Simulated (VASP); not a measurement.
# GdZn: how cutoff and mesh change the relaxed cell, part 2 of 2

Aim: test the relaxed volume of GdZn against cutoff and mesh. The starting structure is a measured crystal structure from the Crystallography Open Database. The first relaxation on each setting starts from this cell expanded by 3 % in volume.

VASP 6.6.1.

Results so far: reference 22.05 Å³ an atom; a cutoff of 340 eV 21.90 Å³ an atom; a 7×7×7 mesh 22.03 Å³ an atom.

The database entry behind the starting cell differs from later determinations by our own check (about 0.4 % long), so it need not match the best structure at ambient conditions.

**5. Relaxation with a cutoff of 600 eV**

Level of this step: PBEsol, spin-polarised from a ferromagnetic start (one magnetic atom a cell); plane waves and PAW (Gd, Zn) (VASP).

Against step 2 the input has ENCUT = 600. This run starts from the cell of an earlier relaxation, which isn't shown; the restart sets up the plane waves anew.

INCAR reads:

```
SYSTEM = GdZn
PREC = Accurate
ENCUT = 600
EDIFF = 1E-06
NELM = 150
ISMEAR = 1
SIGMA = 0.15
LREAL = .FALSE.
ALGO = Normal
GGA = PS
NBANDS = 27
ISPIN = 2
MAGMOM = 7 0
LASPH = .TRUE.
LMAXMIX = 6
AMIX = 0.2
BMIX = 1E-04
AMIX_MAG = 0.8
BMIX_MAG = 1E-04
LORBIT = 11
LWAVE = .FALSE.
LCHARG = .FALSE.
KPAR = 4
IBRION = 2
NSW = 50
ISIF = 3
EDIFFG = -0.006
```

POSCAR reads:

```
GdZn
1.0
    3.5378594216      0.0000000000      0.0000000000
    0.0000000000      3.5378594216      0.0000000000
    0.0000000000      0.0000000000      3.5378594216
Gd Zn
1 1
Direct
    0.0000000000      0.0000000000      0.0000000000
    0.5000000000      0.5000000000      0.5000000000
```

KPOINTS reads:

```
Automatic mesh
0
Gamma
12 12 12
0 0 0
```

PAW data sets: Gd and Zn (PBE family, release 64).

The run is started by

```sh
> mpirun -np 4 vasp_std
```

Log:

```text
[... set-up lines as in an earlier step ...]
 entering main loop
       N       E                     dE             d eps       ncg     rms          rms(c)
DAV:   1     0.185219615130E+03    0.18522E+03   -0.12278E+04 12239   0.618E+03
DAV:   2     0.183241784837E+02   -0.16690E+03   -0.14010E+03 11709   0.409E+02
DAV:   3    -0.948403385907E+01   -0.27808E+02   -0.26903E+02 12744   0.139E+02
DAV:   4    -0.123367359725E+02   -0.28527E+01   -0.28266E+01 17436   0.338E+01
[...]
DAV:  15    -0.143189595851E+02   -0.80715E-05   -0.65838E-06 11958   0.215E-02    0.162E-01
DAV:  16    -0.143189620065E+02   -0.24214E-05   -0.54932E-06 11827   0.243E-02    0.329E-02
DAV:  17    -0.143189622481E+02   -0.24161E-06   -0.88393E-07  6704   0.121E-02
   1 F= -.14318962E+02 E0= -.14318579E+02  d E =-.143190E+02  mag=     7.4465
[...]
N       E                     dE             d eps       ncg     rms          rms(c)
DAV:   1    -0.143197123802E+02   -0.75037E-03   -0.49562E-03 12787   0.136E+00    0.111E+00
[...]
DAV:   6    -0.143189614502E+02    0.65078E-05   -0.76000E-06 13173   0.232E-02    0.108E-01
DAV:   7    -0.143189613626E+02    0.87613E-07   -0.15450E-06  8486   0.629E-03
   2 F= -.14318961E+02 E0= -.14318577E+02  d E =0.885458E-06  mag=     7.4472
 trial-energy change:    0.000001  1 .order    0.000004   -0.000013    0.000022
 step:   0.3790(harm=  0.3790)  dis= 0.00000  next Energy=   -14.318965 (dE=-0.254E-05)
[...]
N       E                     dE             d eps       ncg     rms          rms(c)
DAV:   1    -0.143192621248E+02   -0.30067E-03   -0.19362E-03 12860   0.851E-01    0.791E-01
DAV:   2    -0.143189997405E+02    0.26238E-03   -0.63600E-04 12010   0.737E-01    0.239E-01
DAV:   3    -0.143189801288E+02    0.19612E-04   -0.54206E-05 16162   0.926E-02    0.173E-01
DAV:   4    -0.143189709676E+02    0.91612E-05   -0.71961E-06 14997   0.535E-02    0.324E-02
DAV:   5    -0.143189666668E+02    0.43008E-05   -0.31513E-06  9465   0.247E-02    0.229E-02
DAV:   6    -0.143189641664E+02    0.25004E-05   -0.44550E-06 13480   0.162E-02    0.675E-02
DAV:   7    -0.143189641741E+02   -0.76870E-08   -0.38379E-07  6355   0.556E-03
   3 F= -.14318964E+02 E0= -.14318580E+02  d E =-.192600E-05  mag=     7.4476
[...]
reached required accuracy - stopping structural energy minimisation
```

Run time: 78 s. Hardware: 4 MPI ranks of Intel Xeon 6975P-C (Granite Rapids), shared host; peak memory 1.3 GiB.

Parts of OUTCAR (step 5):

```text
  Total       -0.0095824     -0.0095824     -0.0095824      0.0000000     -0.0000000      0.0000000
  in kB       -0.3468373     -0.3468373     -0.3468373      0.0000000     -0.0000000      0.0000000
  external PRESSURE =      -0.3468373 kB  Pullay stress =       0.0000000 kB

 POSITION                                       TOTAL-FORCE (eV/Angst)
 -----------------------------------------------------------------------------------
      0.00000      0.00000      0.00000        -0.000000     -0.000000      0.000000
      1.76871      1.76871      1.76871         0.000000      0.000000      0.000000
 -----------------------------------------------------------------------------------
    total drift:                               -0.000000      0.000000      0.000000

  FREE ENERGIE OF THE ION-ELECTRON SYSTEM (eV)
  ---------------------------------------------------
  free  energy   TOTEN  =       -14.3189641741 eV

  energy  without entropy=      -14.3178127960  energy(sigma->0) =      -14.31858038

 magnetization (x)
# of ion       s       p       d       f       tot
--------------------------------------------------
    1        0.002  -0.056   0.195   6.793   6.934
    2       -0.024   0.021   0.013   0.000   0.010
--------------------------------------------------
tot         -0.022  -0.035   0.208   6.793   6.943

[... 2 parts as in an earlier step ...]

[... 2 further parts left out ...]
[key lines of the parts left out:]
E-fermi :   3.0894
```

With a cutoff of 600 eV the cell ends at 22.132 Å³ an atom, +0.38 % from the reference.

**6. Relaxation with an 18×18×18 mesh**

Against step 2 the input has an 18×18×18 mesh. This run starts from the cell of an earlier relaxation, which isn't shown; the restart sets up the plane waves anew.

INCAR: that of step 5 with these lines changed.

```diff
@@ -2,3 +2,3 @@
 PREC = Accurate
-ENCUT = 600
+ENCUT = 450
 EDIFF = 1E-06
```

POSCAR reads:

```
GdZn
1.0
    3.5348200498      0.0000000000      0.0000000000
    0.0000000000      3.5348200498      0.0000000000
    0.0000000000      0.0000000000      3.5348200498
Gd Zn
1 1
Direct
    0.0000000000      0.0000000000      0.0000000000
    0.5000000000      0.5000000000      0.5000000000
```

KPOINTS reads:

```
Automatic mesh
0
Gamma
18 18 18
0 0 0
```

The run is started by

```sh
> mpirun -np 4 vasp_std
```

Log:

```text
[... set-up lines as in an earlier step ...]
 entering main loop
       N       E                     dE             d eps       ncg     rms          rms(c)
DAV:   1     0.162960898254E+03    0.16296E+03   -0.10240E+04 32027   0.489E+03
DAV:   2     0.124238077726E+02   -0.15054E+03   -0.12880E+03 29891   0.364E+02
DAV:   3    -0.970178427992E+01   -0.22126E+02   -0.21491E+02 33014   0.119E+02
DAV:   4    -0.123902846288E+02   -0.26885E+01   -0.26682E+01 46328   0.294E+01
[...]
DAV:  14    -0.143132897156E+02    0.11891E-04   -0.99892E-05 41904   0.121E-01    0.246E-01
DAV:  15    -0.143132986954E+02   -0.89798E-05   -0.10172E-05 34825   0.266E-02    0.802E-02
DAV:  16    -0.143132991077E+02   -0.41236E-06   -0.87405E-07 21757   0.111E-02
   1 F= -.14313299E+02 E0= -.14312998E+02  d E =-.143133E+02  mag=     7.4661
[...]
2 F= -.14313334E+02 E0= -.14313045E+02  d E =-.347842E-04  mag=     7.4674
[...]
3 F= -.14313360E+02 E0= -.14313063E+02  d E =-.608199E-04  mag=     7.4652
[...]
4 F= -.14313378E+02 E0= -.14313081E+02  d E =-.786993E-04  mag=     7.4672
[...]
reached required accuracy - stopping structural energy minimisation
```

Elapsed: 1.7 min, on 4 MPI ranks; peak memory 1.7 GiB.

Parts of OUTCAR (step 6):

```text
  Total       -0.0112148     -0.0112148     -0.0112148     -0.0000000     -0.0000000     -0.0000000
  in kB       -0.4076372     -0.4076372     -0.4076372     -0.0000000     -0.0000000     -0.0000000
  external PRESSURE =      -0.4076372 kB  Pullay stress =       0.0000000 kB

 POSITION                                       TOTAL-FORCE (eV/Angst)
 -----------------------------------------------------------------------------------
      0.00000      0.00000      0.00000         0.000000      0.000000      0.000000
      1.76623      1.76623      1.76623        -0.000000     -0.000000      0.000000
 -----------------------------------------------------------------------------------
    total drift:                                0.000000      0.000000     -0.000000

  FREE ENERGIE OF THE ION-ELECTRON SYSTEM (eV)
  ---------------------------------------------------
  free  energy   TOTEN  =       -14.3133778070 eV

  energy  without entropy=      -14.3124887402  energy(sigma->0) =      -14.31308145

 magnetization (x)
# of ion       s       p       d       f       tot
--------------------------------------------------
    1        0.002  -0.057   0.202   6.793   6.940
    2       -0.024   0.022   0.014   0.000   0.012
--------------------------------------------------
tot         -0.022  -0.035   0.216   6.793   6.952

[... 1 part as in an earlier step ...]

[... 3 further parts left out ...]
[key lines of the parts left out:]
E-fermi :   3.1184
```

With an 18×18×18 mesh the cell ends at 22.039 Å³ an atom, -0.04 % from the reference.

**7. Comparison**

```tsv
run	volume (Å³/atom)	change (%)	pressure left (GPa)	core minutes
reference	22.048	-	-0.01	15.3
a cutoff of 340 eV	21.898	-0.68	0.01	10.7
a 7×7×7 mesh	22.028	-0.09	-0.03	9.73
a cutoff of 600 eV	22.132	0.38	-0.03	20.4
an 18×18×18 mesh	22.039	-0.04	-0.04	32.3
```

Core minutes are wall time times ranks, summed over the relaxations behind a row (those for a bulk modulus apart), on shared hosts.

**8. Summary of results**

| Quantity | Value |
| --- | --- |
| volume of the reference | 22.05 Å³/atom |
| volume against the reference, a cutoff of 340 eV | -0.68 % |
| volume against the reference, a 7×7×7 mesh | -0.09 % |
| volume against the reference, a cutoff of 600 eV | +0.38 % |
| volume against the reference, an 18×18×18 mesh | -0.04 % |

**Reading.** The volume moves most with a cutoff of 340 eV: -0.68 % against the reference (450 eV, 12×12×12 mesh). On finer settings it changes by +0.38 % with a cutoff of 600 eV and -0.04 % with an 18×18×18 mesh. The relaxations stop with up to 0.04 GPa left, which at a bulk modulus of 50 GPa, to name a scale, is 0.08 % of the volume. A cell that shrinks at the lower cutoff is the usual mark of Pulay stress, the error that a plane-wave basis makes when it is kept while the volume changes. Further runs on this material are not shown.

[Lines on the potential files, build, host, timing and source positions are cut from VASP's logs without a mark.]

[Logs are printed without paths, hosts, clocks, repeated set-up lines and the standing remarks that a program may print on its own settings, such as how far it seeks lower states.]

[Hosts, paths, dates, database ids (printed as entryN), source tags and the programs' standing remarks are cut or masked in the printed files.]
